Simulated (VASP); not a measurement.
# TcB (P-6m2) in VASP: single point with PBEsol

Aim: the single point of TcB with PBEsol.

All numbers are computed with VASP 6.6.1; they aren't measurements. Logs are shortened: lines on timing, memory, paths and dates and some standing lists are left out, and cuts for length are marked.

**1. The cell of the first run**

It takes space group P-6m2 (No. 187, hexagonal). Conventional cell: a = 2.851 Å, b = 2.851 Å, c = 2.915 Å, α = 90.00°, β = 90.00°, γ = 120.00°. Tc (site symmetry -6m2) has 6 B at 2.20 Å and 8 Tc at 2.85 to 2.92 Å within 3.0 Å. B (site symmetry -6m2) has 6 Tc at 2.20 Å and 8 B at 2.85 to 2.92 Å within 3.0 Å.

**2. Single point, PBEsol**

Input file INCAR:

```
SYSTEM = TcB
PREC = Accurate
ENCUT = 500
EDIFF = 1E-6
ISMEAR = 1
SIGMA = 0.1
LREAL = .False.
LASPH = .True.
NELM = 120
ALGO = Normal
ISIF = 2
LWAVE = .False.
LCHARG = .True.
GGA = PS
LELF = .True.
LVHAR = .True.
NBANDS = 15
GGA_COMPAT = .False.
```

Input file KPOINTS:

```
Automatic mesh
0
Gamma
  10 10 8
  0 0 0
```

Input file POSCAR:

```
TcB
1.0
    2.8505210870     -0.0000002857      0.0000000000
   -1.4252602961      2.4686238182      0.0000000000
    0.0000000000      0.0000000000      2.9150084130
Tc B
1 1
Direct
    0.0000000000      0.0000000000      0.0000000000
    0.3333333333      0.6666666667      0.5000000000
```

Potentials or basis: VASP PAW PBE potentials, release 64 (Tc_pv, B).

On the command line:

```console
cat potpaw_PBE.64/Tc_pv/POTCAR potpaw_PBE.64/B/POTCAR > POTCAR
mpirun -np 1 vasp_std > vasp.out
```

OUTCAR:

```text
SYSTEM = TcB
   PREC = Accurate
   ENCUT = 500
   EDIFF = 1E-6
   ISMEAR = 1
   LREAL = .False.
   LASPH = .True.
   NELM = 120
   ISIF = 2
   GGA = PS

 ion  position               nearest neighbor table
   1  0.000  0.000  0.000-   2 2.20   2 2.20   2 2.20   2 2.20   2 2.20   2 2.20
   2  0.333  0.667  0.500-   1 2.20   1 2.20   1 2.20   1 2.20   1 2.20   1 2.20

  LATTYP: Found a hexagonal cell.
 ALAT       =     2.8505210870
 C/A-ratio  =     1.0226229956

  Lattice vectors:

 A1 = (   2.8505210870,  -0.0000002857,   0.0000000000)
 A2 = (  -1.4252602961,   2.4686238182,   0.0000000000)
 A3 = (   0.0000000000,   0.0000000000,   2.9150084130)

Analysis of symmetry for initial positions (statically):
=====================================================================
 Subroutine PRICEL returns:
 Original cell was already a primitive cell.

 Routine SETGRP: Setting up the symmetry group for a
 hexagonal supercell.

 Subroutine GETGRP returns: Found 12 space group operations
 (whereof 12 operations were pure point group operations)
 out of a pool of 24 trial point group operations.

The static configuration has the point symmetry D_3h.

Analysis of symmetry for dynamics (positions and initial velocities):
=====================================================================
 Subroutine PRICEL returns:
 Original cell was already a primitive cell.

 Routine SETGRP: Setting up the symmetry group for a
 hexagonal supercell.

 Subroutine GETGRP returns: Found 12 space group operations
 (whereof 12 operations were pure point group operations)
 out of a pool of 24 trial point group operations.

The dynamic configuration has the point symmetry D_3h.

 Subroutine INISYM returns: Found 12 space group operations
 (whereof 12 operations are pure point group operations),
 and found     1 'primitive' translations

----------------------------------------------------------------------------------------

                                     Primitive cell

  volume of cell :      20.5125

  direct lattice vectors                    reciprocal lattice vectors
     2.850521087 -0.000000286  0.000000000     0.350813071  0.202541974  0.000000000
    -1.425260296  2.468623818  0.000000000     0.000000041  0.405084019  0.000000000
     0.000000000  0.000000000  2.915008413     0.000000000  0.000000000  0.343052183

  length of vectors
     2.850521087  2.850521087  2.915008413     0.405084019  0.405084019  0.343052183

  position of ions in fractional coordinates (direct lattice)
     0.000000000  0.000000000  0.000000000
     0.333333333  0.666666667  0.500000000

  ion indices of the primitive-cell ions
   primitive index   ion index
                 1           1
                 2           2

----------------------------------------------------------------------------------------

 KPOINTS: Automatic mesh

Automatic generation of k-mesh.
 Grid dimensions read from file:
 generate k-points for:   10   10    8

 Generating k-lattice:

  Cartesian coordinates                     Fractional coordinates (reciprocal lattice)
     0.035081307  0.020254197  0.000000000     0.100000000 -0.000000000  0.000000000
     0.000000004  0.040508402  0.000000000    -0.000000000  0.100000000  0.000000000
     0.000000000  0.000000000  0.042881523     0.000000000  0.000000000  0.125000000

  Length of vectors
     0.040508402  0.040508402  0.042881523

  Shift w.r.t. Gamma in fractional coordinates (k-lattice)
     0.000000000  0.000000000  0.000000000

 Subroutine IBZKPT returns following result:
 ===========================================

 Found     70 irreducible k-points:

 Following reciprocal coordinates:
            Coordinates               Weight
  0.000000  0.000000  0.000000      1.000000
  0.100000  0.000000  0.000000      6.000000
  0.200000  0.000000  0.000000      6.000000
  0.300000  0.000000  0.000000      6.000000
  0.400000  0.000000  0.000000      6.000000
  0.500000  0.000000  0.000000      3.000000
[... 16 lines left out ...]
  0.300000  0.100000  0.125000     24.000000
  0.400000  0.100000  0.125000     24.000000
 [... further k-points ...]
   k-points           NKPTS =     70   k-points in BZ     NKDIM =     70   number of bands    NBANDS=     15
   number of dos      NEDOS =    301   number of ions     NIONS =      2
   total plane-waves  NPLWV =  13824
   dimension x,y,z NGX =    24 NGY =   24 NGZ =   24
   dimension x,y,z NGXF=    48 NGYF=   48 NGZF=   48
   ions per type =               1   1
   NGX,Y,Z   is equivalent  to a cutoff of  14.00, 14.00, 13.69 a.u.
   NGXF,Y,Z  is equivalent  to a cutoff of  27.99, 27.99, 27.37 a.u.
 SYSTEM =  TcB
   PREC   = accura    normal or accurate (medium, high low for compatibility)
   ISTART =      0    job   : 0-new  1-cont  2-samecut
   ICHARG =      2    charge: 1-file 2-atom 10-const
   ISPIN  =      1    spin polarized calculation?
   LNONCOLLINEAR =      F non collinear calculations
   LSORBIT =      F    spin-orbit coupling
   LASPH  =      T    aspherical Exc in radial PAW
   ENCUT  =  500.0 eV  36.75 Ry    6.06 a.u.   5.20  5.20  5.31*2*pi/ulx,y,z
   NELM   =    120;   NELMIN=  2; NELMDL= -5     # of ELM steps
   EDIFF  = 0.1E-05   stopping-criterion for ELM
   LREAL  =      F    real-space projection
   EDIFFG = 0.1E-04   stopping-criterion for IOM
   NSW    =      0    number of steps for IOM
   IBRION =     -1    ionic relax: 0-MD 1-quasi-New 2-CG
   NFREE  =      0    steps in history (QN), initial steepest desc. (CG)
   ISIF   =      2    stress and relaxation
   ISYM   =      2    0-nonsym 1-usesym 2-fastsym
   POTIM  = 0.5000    time-step for ionic-motion
   TEBEG  =    0.0;   TEEND  =   0.0 temperature during run
   PSTRESS=    0.0 pullay stress
   NELECT =      16.0000    total number of electrons
   NUPDOWN=      -1.0000    fix difference up-down
   EMIN   =  10.00;   EMAX   =-10.00  energy-range for DOS
   EFERMI =   0.00;   METHOD = LEGACY
   ISMEAR =     1;   SIGMA  =   0.10  broadening in eV -4-tet -1-fermi 0-gaus
   EFERMI_NEDOS =   21; number of points for ismear=-14 and -15
   IALGO  =     38    algorithm
   IMIX   =      4    mixing-type and parameters
     AMIX     =   0.40;   BMIX     =  1.00
     AMIX_MAG =   1.60;   BMIX_MAG =  1.00
  volume/ion in A,a.u.               =      10.26        69.21
  Fermi-wavevector in a.u.,A,eV,Ry     =   1.506984  2.847786 30.898822  2.270999
  Thomas-Fermi vector in A             =   2.617629
   LORBIT       =      0    0 simple, 1 ext, 2 COOP (PROOUT), +10 PAW based schemes
   GGA     = PS    functional components
   LHFCALC =     F    Hartree Fock is set to
   AEXX    =    0.0000 exact exchange contribution
   IVDW    =     0    specifies the selected vdW correction
   LEPSILON=     F    determine dielectric tensor
   LRPA    =     F    only Hartree local field effects (RPA)
 non-spin polarized calculation
 Methfessel and Paxton  Order N= 1 SIGMA  =   0.10
  energy-cutoff  :      500.00
  volume of cell :       20.51
 maximum number of plane-waves:       539
 NGX is ok and might be reduce to    24
   NGX = 11   NGY = 11   NGZ = 11

 number of electron      16.0000001 magnetization

 Free energy of the ion-electron system (eV)
  ---------------------------------------------------
  ext. energy  EPLUGINS =         0.00000000
  ---------------------------------------------------
  free energy    TOTEN  =       -18.95066405 eV

  energy without entropy =      -18.94970636  energy(sigma->0) =      -18.95034482

 E-fermi :  10.7055     XC(G=0): -13.5415

 val. band max:       10.7025099356   @ k =   0.3000   0.2000   0.0000
 cond. band min:      10.7130767108   @ k =   0.4000   0.1000   0.5000
 fundamental gap:      0.0105667752
 Fermi energy:        10.7054822661

 k-point     1 :       0.0000    0.0000    0.0000
  band No.  band energies     occupation
      1     -27.6728      2.00000
      2     -27.5829      2.00000
      3     -27.5829      2.00000
      4      -0.0191      2.00000
      5       6.6511      2.00000
      6       8.2540      2.00000
      7       8.2540      2.00000
      8      12.1351     -0.00000
      9      12.1351     -0.00000
     10      13.2445      0.00000
     11      18.6066      0.00000
     12      18.6066      0.00000
     13      21.7289      0.00000
     14      26.6898      0.00000
     15      28.0000      0.00000

 k-point     2 :       0.1000    0.0000    0.0000
  band No.  band energies     occupation
      1     -27.6632      2.00000
      2     -27.6521      2.00000
      3     -27.5989      2.00000
      4       0.2423      2.00000
      5       6.7709      2.00000
      6       7.9938      2.00000
      7       8.5173      2.00000
      8      10.9088     -0.01434
      9      12.0663     -0.00000
     10      14.6391      0.00000
     11      18.0260      0.00000
     12      18.2090      0.00000
     13      22.4133      0.00000
     14      25.9039      0.00000
     15      28.7230      0.00000

 k-point     3 :       0.2000    0.0000    0.0000
  band No.  band energies     occupation
      1     -27.8305      2.00000
      2     -27.6406      2.00000
      3     -27.6380      2.00000
      4       0.9677      2.00000
      5       6.7708      2.00000
      6       7.7173      2.00000
      7       9.2709      2.00000
      8       9.5387      2.00000
      9      11.8914     -0.00000
     10      16.4247      0.00000
     11      16.7113      0.00000
     12      17.2810      0.00000
     13      23.7994      0.00000
     14      25.5545      0.00000
     15      29.4838      0.00000
[... 343 lines left out ...]
 k-point    23 :       0.3000    0.1000    0.1250
  band No.  band energies     occupation
      1     -28.1277      2.00000
      2     -27.7442      2.00000
      3     -27.6489      2.00000
      4       2.8758      2.00000
      5       5.9583      2.00000
      6       7.5719      2.00000
      7       8.5391      2.00000
      8      10.1753      2.00000
      9      11.8350     -0.00000
     10      15.2915      0.00000
     11      16.1806      0.00000
     12      18.4153      0.00000
     13      23.9089      0.00000
     14      26.0833      0.00000
     15      28.7221      0.00000

 k-point    24 :       0.4000    0.1000    0.1250
  band No.  band energies     occupation
      1     -28.2364      2.00000
      2     -27.7802      2.00000
      3     -27.6305      2.00000
      4       3.6669      2.00000
      5       5.5259      2.00000
      6       7.1461      2.00000
      7       8.7529      2.00000
      8      10.0804      2.00000
      9      12.7693      0.00000
     10      14.8881      0.00000
     11      15.4497      0.00000
     12      18.9782      0.00000
     13      23.0654      0.00000
     14      26.3030      0.00000
     15      29.1002      0.00000

 [... further k-points ...]

------------------------ aborting loop because EDIFF is reached ----------------------------------------

  FORCE on cell =-STRESS in cart. coord.  units (eV):
  Direction    XX          YY          ZZ          XY          YZ          ZX
  --------------------------------------------------------------------------------------
  -------------------------------------------------------------------------------------
  Total       -0.0792973     -0.0792973     -0.0228855      0.0000000     -0.0000000      0.0000000
  in kB       -6.1936973     -6.1936973     -1.7875261      0.0000000     -0.0000000      0.0000000
  external PRESSURE =      -4.7249735 kB  Pullay stress =       0.0000000 kB

 VOLUME and BASIS-vectors are now :
 -----------------------------------------------------------------------------
  energy-cutoff  :      500.00
  volume of cell :       20.51
      direct lattice vectors                 reciprocal lattice vectors
     2.850521087 -0.000000286  0.000000000     0.350813071  0.202541974  0.000000000
    -1.425260296  2.468623818  0.000000000     0.000000041  0.405084019  0.000000000
     0.000000000  0.000000000  2.915008413     0.000000000  0.000000000  0.343052183

 POSITION                                       TOTAL-FORCE (eV/Angst)
 -----------------------------------------------------------------------------------
      0.00000      0.00000      0.00000        -0.000000      0.000000      0.000000
      0.00000      1.64575      1.45750         0.000000     -0.000000      0.000000
 -----------------------------------------------------------------------------------
    total drift:                               -0.000000      0.000000      0.000000

  FREE ENERGIE OF THE ION-ELECTRON SYSTEM (eV)
  ---------------------------------------------------
  free  energy   TOTEN  =       -18.9506640452 eV

  energy  without entropy=      -18.9497063566  energy(sigma->0) =      -18.95034482
```

Wall time 32 s (1 thread of AMD EPYC (Zen 3), shared host); peak memory 0.12 GiB.

What came out:

- Free energy: -18.9507 eV
- Pressure: -0.5 GPa
- Band gap on the k mesh: zero (bands 8 and 9 overlap by 2.47 eV)

Levels at points of the mesh, in eV from the Fermi level:
```tsv
k point	band 6	band 7	band 8	band 9	band 10	band 11
(0.00, 0.00, 0.00)	-2.45	-2.45	1.43	1.43	2.54	7.90
(0.50, 0.00, 0.00)	-3.20	-3.07	0.76	1.76	3.69	4.64
(0.00, 0.00, 0.50)	-1.27	-1.27	-1.04	-1.04	2.44	6.88
(0.50, 0.00, 0.50)	-2.93	-1.85	1.07	2.52	2.84	8.26
```

Caveat: the PAW data sets were made with another functional, which shifts forces and pressure a little.
